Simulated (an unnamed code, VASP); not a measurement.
## NiS: VASP beside the unnamed code

Aim: how closely do two programs agree when they are given the same cell, functional and k mesh? The cell comes out of the VASP series on this material, whose earlier steps may have relaxed, scaled or displaced it; both programs get it as it stands.

Program: the unnamed code. Level of theory: plane waves, with VASP 6.6.1 beside it; relaxation of cell and atoms at LDA and relaxation of cell and atoms at PBE. Results are calculated unless marked as measured.

## Step 1: The starting structure

The structure is hexagonal, space group P6_3/mmc (No. 194). The conventional cell has a = 3.381 Å, b = 3.381 Å, c = 5.009 Å, α = 90.00°, β = 90.00°, γ = 120.00°. Nearest to Ni lie 6 S at 2.32 Å and 2 Ni at 2.50 Å. Nearest to S lie 6 Ni at 2.32 Å. Farther neighbours and most contacts between anions are not listed.

## Step 2: VASP: relaxation of cell and atoms, LDA

The relaxed volume is the usual yardstick between codes: its relative difference is about their pressure difference at one cell divided by the bulk modulus.

Lines of VASP's logs that name or quote its potential files are left out.

Contents of INCAR:

```
SYSTEM = NiS
PREC = Accurate
ENCUT = 450
EDIFF = 1E-06
NELM = 100
ISMEAR = 1
SIGMA = 0.15
LREAL = .FALSE.
ALGO = Normal
GGA = CA
NBANDS = 24
ISPIN = 2
MAGMOM = 1 -1 0 0
LMAXMIX = 4
LORBIT = 11
LWAVE = .FALSE.
LCHARG = .FALSE.
KPAR = 4
IBRION = 2
NSW = 50
ISIF = 3
EDIFFG = -0.004
```

Contents of POSCAR:

```
NiS
1.0
    3.3811780239      0.0000000000      0.0000000000
   -1.6905890120      2.9281860634      0.0000000000
    0.0000000000      0.0000000000      5.0089564942
Ni S
2 2
Direct
    0.0000000000      0.0000000000      0.5000000000
    0.0000000000      0.0000000000      0.0000000000
    0.6666666667      0.3333333333      0.7500000000
    0.3333333333      0.6666666667      0.2500000000
```

Contents of KPOINTS:

```
Automatic mesh
0
Gamma
12 12 8
0 0 0
```

The projector-augmented-wave data sets are Ni and S (LDA family, release 64).

The run is started by

```sh
mpirun -np 4 vasp_std
```

Numbers of over 12 decimals in the logs are rounded to 6 here.

What it wrote:

```text
[banner, memory and clock lines left out]
running    4 mpi-ranks, on    1 nodes
 distrk:  each k-point on    1 cores,    4 groups
 distr:  one band on    1 cores,    1 groups

 POSCAR found type information on POSCAR NiS
 POSCAR found :  2 types and       4 ions
 LDA part: xc-table for (Slater(with rela. corr.)+CA(PZ))
 , standard interpolation
 POSCAR, INCAR and KPOINTS ok, starting setup
 FFT: planning ... GRIDC
 FFT: planning ... GRID_SOFT
 FFT: planning ... GRID
 WAVECAR not read
 entering main loop
       N       E                     dE             d eps       ncg     rms          rms(c)
DAV:   1     0.195444640904E+03    0.19544E+03   -0.12974E+04  9280   0.141E+03
DAV:   2    -0.980682665565E+01   -0.20525E+03   -0.19133E+03  9624   0.303E+02
DAV:   3    -0.257081310172E+02   -0.15901E+02   -0.15275E+02 11440   0.954E+01
DAV:   4    -0.261817159524E+02   -0.47358E+00   -0.47242E+00 10608   0.167E+01
DAV:   5    -0.261999150568E+02   -0.18199E-01   -0.18194E-01 12520   0.329E+00    0.226E+01
DAV:   6    -0.277739341221E+02   -0.15740E+01   -0.24616E+01 10768   0.981E+01    0.225E+01
DAV:   7    -0.241655190190E+02    0.36084E+01   -0.97038E+00 10576   0.767E+01    0.828E+00
DAV:   8    -0.242294809651E+02   -0.63962E-01   -0.99587E-01 12944   0.781E+00    0.222E+00
DAV:   9    -0.242012014181E+02    0.28280E-01   -0.43429E-02 12904   0.411E+00    0.673E-01
DAV:  10    -0.242003659076E+02    0.83551E-03   -0.10321E-02 13560   0.797E-01    0.343E-01
DAV:  11    -0.242000801973E+02    0.28571E-03   -0.72907E-04 14680   0.423E-01    0.159E-01
DAV:  12    -0.241999866244E+02    0.93573E-04   -0.25558E-04 14360   0.322E-01    0.401E-02
DAV:  13    -0.241999941432E+02   -0.75189E-05   -0.63780E-05 10928   0.666E-02    0.211E-02
DAV:  14    -0.241999918109E+02    0.23324E-05   -0.29192E-06 10320   0.182E-02    0.127E-02
DAV:  15    -0.241999913300E+02    0.48088E-06   -0.14635E-06  6856   0.117E-02
   1 F= -.24199991E+02 E0= -.24199569E+02  d E =-.242000E+02  mag=    -0.0000
 curvature:   0.00 expect dE= 0.000E+00 dE for cont linesearch  0.000E+00
 trial: gam= 0.00000 g(F)=  0.637E-51 g(S)=  0.829E-05 ort = 0.000E+00 (trialstep = 0.100E+01)
 search vector abs. value=  0.829E-05
 bond charge predicted
       N       E                     dE             d eps       ncg     rms          rms(c)
DAV:   1    -0.242001122038E+02   -0.12039E-03   -0.12565E-03 10712   0.531E-01    0.938E-02
DAV:   2    -0.242001540642E+02   -0.41860E-04   -0.99009E-04 10496   0.688E-01    0.973E-02
   2 F= -.24200001E+02 E0= -.24199577E+02  d E =-.922552E-05  mag=    -0.0000
 ZBRENT: can't locate minimum, use default step
 trial-energy change:   -0.000009  1 .order   -0.000007   -0.000008   -0.000006
 step:   4.0000(harm=  4.0130)  dis= 0.00000  next Energy=   -24.200008 (dE=-0.166E-04)
 reached required accuracy - stopping structural energy minimisation
```

OUTCAR, selected parts (step 2):

```text
ion  position               nearest neighbor table
   1  0.000  0.000  0.500-   3 2.32   4 2.32   3 2.32   4 2.32   3 2.32   4 2.32   2 2.50   2 2.50

  LATTYP: Found a hexagonal cell.
 ALAT       =     3.3811780239
 C/A-ratio  =     1.4814234739

 Subroutine GETGRP returns: Found 24 space group operations
 (whereof 12 operations were pure point group operations)

The static configuration has the point symmetry D_3d.
 The point group associated with its full space group is D_6h.

 Found     95 irreducible k-points:

   k-points           NKPTS =     95   k-points in BZ     NKDIM =     95   number of bands    NBANDS=     24

   dimension x,y,z NGX =    24 NGY =   24 NGZ =   36
   dimension x,y,z NGXF=    48 NGYF=   48 NGZF=   72

   ENCUT  =  450.0 eV  33.07 Ry    5.75 a.u.   5.85  5.85  8.66*2*pi/ulx,y,z

   NELECT =      32.0000    total number of electrons

 k-points in reciprocal lattice and weights: Automatic mesh
   0.00000000  0.00000000  0.00000000       0.001
   0.08333333  0.00000000  0.00000000       0.005
   0.16666667  0.00000000  0.00000000       0.005
   0.25000000  0.00000000  0.00000000       0.005
   0.33333333  0.00000000  0.00000000       0.005
   0.41666667  0.00000000  0.00000000       0.005
   0.50000000  0.00000000  0.00000000       0.003
   0.08333333  0.08333333  0.00000000       0.005
   0.16666667  0.08333333  0.00000000       0.010
[...]
0.33333333  0.25000000  0.50000000       0.010
   0.33333333  0.33333333  0.50000000       0.002

 average (electrostatic) potential at core
       1 -81.8649       2 -81.8649       3 -83.5019       4 -83.5019

 E-fermi :   9.7168

 spin component 1
 k-point     1 :       0.0000    0.0000    0.0000
  band No.  band energies     occupation
    ...
     12       7.9551      1.00000
     13       8.1219      1.00000
     14       8.1219      1.00000
     15       9.1480      1.00000
     16       9.4723      1.02168
     17      11.3958     -0.00000
     18      11.3958     -0.00000
     19      12.9649      0.00000
     20      14.8284      0.00000
     21      16.2280      0.00000
    ...

 k-point     2 :       0.0833    0.0000    0.0000
  band No.  band energies     occupation
    ...
     12       8.0654      1.00000
     13       8.0875      1.00000
     14       8.1195      1.00000
     15       9.4125      1.00727
     16       9.4507      1.01544
     17      10.9470     -0.00000
     18      11.3145     -0.00000
     19      13.5759      0.00000
     20      15.2648      0.00000
     21      16.1329      0.00000
    ...

 k-point     3 :       0.1667    0.0000    0.0000
  band No.  band energies     occupation
    ...
     11       7.7447      1.00000
     12       8.0328      1.00000
     13       8.1143      1.00000
     14       8.1756      1.00000
     15       9.3575      1.00182
     16       9.9331     -0.03015
     17      10.2438     -0.00000
     18      11.2080     -0.00000
     19      14.3164      0.00000
     20      16.0205      0.00000
    ...

 k-point     4 :       0.2500    0.0000    0.0000
  band No.  band energies     occupation
    ...
     12       7.9751      1.00000
     13       8.1035      1.00000
     14       8.1121      1.00000
     15       9.1675      1.00000
     16       9.5986      0.98701
     17      10.3558     -0.00000
     18      11.2392     -0.00000
     19      14.3904      0.00000
     20      16.0391      0.00000
     21      16.1934      0.00000
    ...

 k-point     5 :       0.3333    0.0000    0.0000
  band No.  band energies     occupation
    ...
     12       7.9090      1.00000
     13       7.9135      1.00000
     14       8.1205      1.00000
     15       8.8333      1.00000
     16       9.1446      1.00000
     17      10.5221     -0.00000
     18      11.3744     -0.00000
     19      14.2721      0.00000
     20      15.3700      0.00000
     21      15.4756      0.00000
    ...

 k-point     6 :       0.4167    0.0000    0.0000
  band No.  band energies     occupation
    ...
     12       7.7281      1.00000
     13       7.8410      1.00000
     14       8.1397      1.00000
     15       8.4449      1.00000
     16       8.9442      1.00000
     17      10.5121     -0.00000
     18      11.5022     -0.00000
     19      14.2474      0.00000
     20      14.8241      0.00000
     21      15.2241      0.00000
    ...

  Total       -0.0138651     -0.0138651     -0.0031835      0.0000000     -0.0000000     -0.0000000
  in kB       -0.4481724     -0.4481724     -0.1029020      0.0000000     -0.0000000     -0.0000000
  external PRESSURE =      -0.3330823 kB  Pullay stress =       0.0000000 kB

  energy-cutoff  :      450.00
  volume of cell :       49.57
      direct lattice vectors                 reciprocal lattice vectors
     3.380455401  0.000000000  0.000000000     0.295818131  0.170790678  0.000000000
    -1.690227701  2.927560254  0.000000000    -0.000000000  0.341581356  0.000000000
     0.000000000  0.000000000  5.008492344     0.000000000 -0.000000000  0.199660882

 POSITION                                       TOTAL-FORCE (eV/Angst)
 -----------------------------------------------------------------------------------
      0.00000      0.00000      2.50425        -0.000000      0.000000     -0.000000
      0.00000      0.00000      5.00849        -0.000000      0.000000     -0.000000
      1.69023      0.97585      3.75637        -0.000000     -0.000000      0.000000
     -0.00000      1.95171      1.25212         0.000000     -0.000000     -0.000000
 -----------------------------------------------------------------------------------
    total drift:                               -0.000000      0.000000      0.000000

  FREE ENERGIE OF THE ION-ELECTRON SYSTEM (eV)
  ---------------------------------------------------
  free  energy   TOTEN  =       -24.2000005555 eV

  energy  without entropy=      -24.1987313267  energy(sigma->0) =      -24.19957748

 reached required accuracy - stopping structural energy minimisation

 total charge
# of ion       s       p       d       tot
------------------------------------------
    1        0.433   0.549   8.489   9.471
    2        0.433   0.549   8.489   9.471
    3        1.354   2.295   0.000   3.649
    4        1.354   2.295   0.000   3.649
--------------------------------------------------
tot          3.575   5.689  16.977  26.241

 magnetization (x)
# of ion       s       p       d       tot
------------------------------------------
    1        0.000  -0.000   0.000   0.000
    2       -0.000   0.000  -0.000  -0.000
    3        0.000   0.000   0.000   0.000
    4        0.000   0.000   0.000   0.000
--------------------------------------------------
tot          0.000   0.000   0.000   0.000

[... 1 further part left out ...]
```

CONTCAR:

```
NiS
   1.00000000000000
     3.3804554012842276    0.0000000000000123    0.0000000000000000
    -1.6902277006920925    2.9275602538573957    0.0000000000000000
     0.0000000000000000    0.0000000000000000    5.0084923439226214
  Ni              S
     2     2
Direct
     0.0000000000000000    0.0000000000000000    0.5000000000000000
     0.0000000000000000    0.0000000000000000    1.0000000000000000
     0.6666666667000030    0.3333333332999970    0.7500000000000000
     0.3333333332999970    0.6666666667000030    0.2500000000000000
```

[end of part 1 of 2]

[Lines on the potential files, build, host, timing and source positions are cut from VASP's logs without a mark.]

[Logs are printed without paths, hosts, clocks, repeated set-up lines and the standing remarks that a program may print on its own settings, such as how far it seeks lower states.]

[Hosts, paths, dates, database ids (printed as entryN), source tags and the programs' standing remarks are cut or masked in the printed files.]
